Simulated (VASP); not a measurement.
# YS (Fm-3m) in VASP: relaxation of cell and atoms with PBEsol

Aim: the relaxation of cell and atoms of YS with PBEsol.

All numbers are computed with VASP 6.6.1; they aren't measurements. Logs are shortened: lines on timing, memory, paths and dates and some standing lists are left out, and cuts for length are marked.

## Step 1: The cell of the first run

The structure is cubic, space group Fm-3m (No. 225). The conventional cell has a = 5.487 Å, b = 5.487 Å, c = 5.487 Å, α = 90.00°, β = 90.00°, γ = 90.00°. Within 3.6 Å of Y (site symmetry m-3m) lie 6 S at 2.74 Å. Within 3.6 Å of S (site symmetry m-3m) lie 6 Y at 2.74 Å.

## Step 2: Relaxation of cell and atoms, PBEsol

INCAR

```
PREC     = Accurate       # precision mode
ENCUT    = 600            # plane-wave cutoff, eV
EDIFF    = 1E-6           # SCF threshold, eV
ISMEAR   = -1             # smearing method
SIGMA    = 0.1            # smearing width, eV
LREAL    = F              # projectors in reciprocal space
LASPH    = T              # aspherical terms in the spheres
NELM     = 60             # most SCF steps
ALGO     = Normal         # electronic algorithm
ISIF     = 3              # what is computed and relaxed
LWAVE    = F              # write WAVECAR
LCHARG   = F              # write CHGCAR
GGA      = PS             # functional
IBRION   = 2              # ionic algorithm
NSW      = 100            # ionic steps
EDIFFG   = -0.002         # ionic threshold
```

KPOINTS

```
Automatic mesh
0
Gamma
  16 16 16
```

POSCAR

```
YS
1.0
    0.0000000000      2.7436500000      2.7436500000
    2.7436500000      0.0000000000      2.7436500000
    2.7436500000      2.7436500000      0.0000000000
Y S
1 1
Direct
    0.5000000000      0.5000000000      0.5000000000
    0.0000000000      0.0000000000      0.0000000000
```

Potentials or basis: VASP PAW PBE potentials, release 64 (Y_sv, S).

Run with:

```console
$ cat potpaw_PBE.64/Y_sv/POTCAR potpaw_PBE.64/S/POTCAR > POTCAR
$ mpirun -np 1 vasp_std > vasp.out
```

OUTCAR:

```text
PREC = Accurate
   ENCUT = 600
   EDIFF = 1E-6
   ISMEAR = -1
   LREAL = F
   LASPH = T
   NELM = 60
   ISIF = 3
   GGA = PS
   IBRION = 2
   NSW = 100
   EDIFFG = -0.002

 ion  position               nearest neighbor table
   1  0.500  0.500  0.500-   2 2.74   2 2.74   2 2.74   2 2.74   2 2.74   2 2.74
   2  0.000  0.000  0.000-   1 2.74   1 2.74   1 2.74   1 2.74   1 2.74   1 2.74

  LATTYP: Found a face centered cubic cell.
 ALAT       =     5.4873000000

  Lattice vectors:

 A1 = (   0.0000000000,   2.7436500000,   2.7436500000)
 A2 = (   2.7436500000,   0.0000000000,   2.7436500000)
 A3 = (   2.7436500000,   2.7436500000,   0.0000000000)

Analysis of symmetry for initial positions (statically):
=====================================================================
 Subroutine PRICEL returns:
 Original cell was already a primitive cell.

 Routine SETGRP: Setting up the symmetry group for a
 face centered cubic supercell.

 Subroutine GETGRP returns: Found 48 space group operations
 (whereof 48 operations were pure point group operations)
 out of a pool of 48 trial point group operations.

The static configuration has the point symmetry O_h .

Analysis of symmetry for dynamics (positions and initial velocities):
=====================================================================
 Subroutine PRICEL returns:
 Original cell was already a primitive cell.

 Routine SETGRP: Setting up the symmetry group for a
 face centered cubic supercell.

 Subroutine GETGRP returns: Found 48 space group operations
 (whereof 48 operations were pure point group operations)
 out of a pool of 48 trial point group operations.

The dynamic configuration has the point symmetry O_h .

 Subroutine INISYM returns: Found 48 space group operations
 (whereof 48 operations are pure point group operations),
 and found     1 'primitive' translations

----------------------------------------------------------------------------------------

                                     Primitive cell

  volume of cell :      41.3063

  direct lattice vectors                    reciprocal lattice vectors
     0.000000000  2.743650000  2.743650000    -0.182238988  0.182238988  0.182238988
     2.743650000  0.000000000  2.743650000     0.182238988 -0.182238988  0.182238988
     2.743650000  2.743650000  0.000000000     0.182238988  0.182238988 -0.182238988

  length of vectors
     3.880107040  3.880107040  3.880107040     0.315647187  0.315647187  0.315647187

  position of ions in fractional coordinates (direct lattice)
     0.500000000  0.500000000  0.500000000
     0.000000000  0.000000000  0.000000000

  ion indices of the primitive-cell ions
   primitive index   ion index
                 1           1
                 2           2

----------------------------------------------------------------------------------------

 KPOINTS: Automatic mesh

Automatic generation of k-mesh.
 Grid dimensions read from file:
 generate k-points for:   16   16   16

 Generating k-lattice:

  Cartesian coordinates                     Fractional coordinates (reciprocal lattice)
    -0.011389937  0.011389937  0.011389937     0.062500000  0.000000000  0.000000000
     0.011389937 -0.011389937  0.011389937     0.000000000  0.062500000  0.000000000
     0.011389937  0.011389937 -0.011389937     0.000000000  0.000000000  0.062500000

  Length of vectors
     0.019727949  0.019727949  0.019727949

  Shift w.r.t. Gamma in fractional coordinates (k-lattice)
     0.000000000  0.000000000  0.000000000

 Subroutine IBZKPT returns following result:
 ===========================================

 Found    145 irreducible k-points:

 Following reciprocal coordinates:
            Coordinates               Weight
  0.000000  0.000000  0.000000      1.000000
  0.062500  0.000000  0.000000      8.000000
  0.125000  0.000000  0.000000      8.000000
  0.187500  0.000000  0.000000      8.000000
  0.250000  0.000000  0.000000      8.000000
  0.312500  0.000000  0.000000      8.000000
[... 16 lines left out ...]
 -0.125000  0.062500  0.000000     24.000000
 -0.062500  0.062500  0.000000     12.000000
 [... further k-points ...]
   k-points           NKPTS =    145   k-points in BZ     NKDIM =    145   number of bands    NBANDS=     12
   number of dos      NEDOS =    301   number of ions     NIONS =      2
   total plane-waves  NPLWV =  32768
   dimension x,y,z NGX =    32 NGY =   32 NGZ =   32
   dimension x,y,z NGXF=    64 NGYF=   64 NGZF=   64
   ions per type =               1   1
   NGX,Y,Z   is equivalent  to a cutoff of  13.71, 13.71, 13.71 a.u.
   NGXF,Y,Z  is equivalent  to a cutoff of  27.42, 27.42, 27.42 a.u.
 SYSTEM =  unknown system
   PREC   = accura    normal or accurate (medium, high low for compatibility)
   ISTART =      0    job   : 0-new  1-cont  2-samecut
   ICHARG =      2    charge: 1-file 2-atom 10-const
   ISPIN  =      1    spin polarized calculation?
   LNONCOLLINEAR =      F non collinear calculations
   LSORBIT =      F    spin-orbit coupling
   LASPH  =      T    aspherical Exc in radial PAW
   ENCUT  =  600.0 eV  44.10 Ry    6.64 a.u.   7.75  7.75  7.75*2*pi/ulx,y,z
   NELM   =     60;   NELMIN=  2; NELMDL= -5     # of ELM steps
   EDIFF  = 0.1E-05   stopping-criterion for ELM
   LREAL  =      F    real-space projection
   EDIFFG = -.2E-02   stopping-criterion for IOM
   NSW    =    100    number of steps for IOM
   IBRION =      2    ionic relax: 0-MD 1-quasi-New 2-CG
   NFREE  =      1    steps in history (QN), initial steepest desc. (CG)
   ISIF   =      3    stress and relaxation
   ISYM   =      2    0-nonsym 1-usesym 2-fastsym
   POTIM  = 0.5000    time-step for ionic-motion
   TEBEG  =    0.0;   TEEND  =   0.0 temperature during run
   PSTRESS=    0.0 pullay stress
   NELECT =      17.0000    total number of electrons
   NUPDOWN=      -1.0000    fix difference up-down
   EMIN   =  10.00;   EMAX   =-10.00  energy-range for DOS
   EFERMI =   0.00;   METHOD = LEGACY
   ISMEAR =    -1;   SIGMA  =   0.10  broadening in eV -4-tet -1-fermi 0-gaus
   EFERMI_NEDOS =   21; number of points for ismear=-14 and -15
   IALGO  =     38    algorithm
   IMIX   =      4    mixing-type and parameters
     AMIX     =   0.40;   BMIX     =  1.00
     AMIX_MAG =   1.60;   BMIX_MAG =  1.00
  volume/ion in A,a.u.               =      20.65       139.37
  Fermi-wavevector in a.u.,A,eV,Ry     =   1.217734  2.301184 20.175754  1.482876
  Thomas-Fermi vector in A             =   2.353044
   LORBIT       =      0    0 simple, 1 ext, 2 COOP (PROOUT), +10 PAW based schemes
   GGA     = PS    functional components
   LHFCALC =     F    Hartree Fock is set to
   AEXX    =    0.0000 exact exchange contribution
   IVDW    =     0    specifies the selected vdW correction
   LEPSILON=     F    determine dielectric tensor
   LRPA    =     F    only Hartree local field effects (RPA)
 conjugate gradient relaxation of ions
 non-spin polarized calculation
  energy-cutoff  :      600.00
  volume of cell :       41.31
 maximum number of plane-waves:      1411
   NGX = 15   NGY = 15   NGZ = 15

--------------------------------------- Ionic step        1  -------------------------------------------

 number of electron      17.0000000 magnetization

 Free energy of the ion-electron system (eV)
  ---------------------------------------------------
  ext. energy  EPLUGINS =         0.00000000
  ---------------------------------------------------
  free energy    TOTEN  =       -15.48697879 eV

  energy without entropy =      -15.45857494  energy(sigma->0) =      -15.47277686

------------------------ aborting loop because EDIFF is reached ----------------------------------------

  FORCE on cell =-STRESS in cart. coord.  units (eV):
  Direction    XX          YY          ZZ          XY          YZ          ZX
  --------------------------------------------------------------------------------------
  -------------------------------------------------------------------------------------
  Total       -0.3856057     -0.3856057     -0.3856057      0.0000000     -0.0000000      0.0000000
  in kB      -14.9567735    -14.9567735    -14.9567735      0.0000000     -0.0000000      0.0000000
  external PRESSURE =     -14.9567735 kB  Pullay stress =       0.0000000 kB
[... 57 lines left out ...]
  energy  without entropy=      -15.4601496019  energy(sigma->0) =      -15.47385151

--------------------------------------- Ionic step        3  -------------------------------------------

 number of electron      17.0000001 magnetization

 Free energy of the ion-electron system (eV)
  ---------------------------------------------------
  ext. energy  EPLUGINS =         0.00000000
  ---------------------------------------------------
  free energy    TOTEN  =       -15.48984035 eV

  energy without entropy =      -15.46197224  energy(sigma->0) =      -15.47590630

 E-fermi :   6.8498     XC(G=0): -10.7526

 val. band max:        6.8399119527   @ k =   0.3750   0.1250   0.0000
 cond. band min:       6.8687370362   @ k =   0.0625   0.0625   0.0000
 fundamental gap:      0.0288250835
 Fermi energy:         6.8497721844

 k-point     1 :       0.0000    0.0000    0.0000
  band No.  band energies     occupation
      1     -36.3518      2.00000
      2     -16.3117      2.00000
      3     -16.3117      2.00000
      4     -16.3117      2.00000
      5      -8.2920      2.00000
      6       3.4655      2.00000
      7       3.4655      2.00000
      8       3.4655      2.00000
      9       6.6438      1.77375
     10       6.6438      1.77375
     11       6.6438      1.77375
     12       7.5056      0.00283
[... 331 lines left out ...]
 k-point    24 :      -0.0625    0.0625    0.0000
  band No.  band energies     occupation
      1     -36.3486      2.00000
      2     -16.3592      2.00000
      3     -16.3221      2.00000
      4     -16.3121      2.00000
      5      -8.1677      2.00000
      6       2.8269      2.00000
      7       3.0912      2.00000
      8       3.2906      2.00000
      9       6.7216      1.56544
     10       6.7653      1.39913
     11       7.0268      0.29103
     12       7.7142      0.00035

 [... further k-points ...]

------------------------ aborting loop because EDIFF is reached ----------------------------------------

  FORCE on cell =-STRESS in cart. coord.  units (eV):
  Direction    XX          YY          ZZ          XY          YZ          ZX
  --------------------------------------------------------------------------------------
  -------------------------------------------------------------------------------------
  Total       -0.0016685     -0.0016685     -0.0016685     -0.0000000     -0.0000000      0.0000000
  in kB       -0.0656849     -0.0656849     -0.0656849     -0.0000000     -0.0000000      0.0000000
  external PRESSURE =      -0.0656849 kB  Pullay stress =       0.0000000 kB
[... 17 lines left out ...]
  FREE ENERGIE OF THE ION-ELECTRON SYSTEM (eV)
  ---------------------------------------------------
  free  energy   TOTEN  =       -15.4898403486 eV

  energy  without entropy=      -15.4619722433  energy(sigma->0) =      -15.47590630

 reached required accuracy - stopping structural energy minimisation
```

Run time: 6.5 min. Hardware: 1 thread of AMD EPYC 7R13, shared host; peak memory 0.25 GiB.

What came out:

```
Free energy                            : -15.4898 eV
Relaxed volume                         : 20.35 Å³/atom
Relaxed cell                           : a = 3.861 Å, b = 3.861 Å, c = 3.861 Å, α = 60.00°, β = 60.00°, γ = 60.00°
Space group after relaxing (to 0.05 Å) : Fm-3m (No. 225)
Energy gained by relaxing              : 1.4 meV/atom
Ionic steps                            : 3
Pressure after relaxing                : 0.0 GPa
```

The path:
```
step  energy change (eV)  largest force (eV/Å)  pressure (GPa)  volume (Å³)
   1              0.0000                0.0000           -1.50        41.31
   2             -0.0006                0.0000            1.40        40.16
   3             -0.0029                0.0000           -0.01        40.70
```

Final structure:
```cif
data_structure
_symmetry_space_group_name_H-M 'P 1'
_symmetry_Int_Tables_number 1
_cell_length_a 3.8610
_cell_length_b 3.8610
_cell_length_c 3.8610
_cell_angle_alpha 60.000
_cell_angle_beta 60.000
_cell_angle_gamma 60.000
_cell_volume 40.70
loop_
_atom_site_label
_atom_site_type_symbol
_atom_site_fract_x
_atom_site_fract_y
_atom_site_fract_z
_atom_site_occupancy
Y1 Y 0.50000 0.50000 0.50000 1
S1 S 0.00000 0.00000 0.00000 1
```

Caveat: the PAW data sets were made with another functional, which shifts forces and pressure a little.
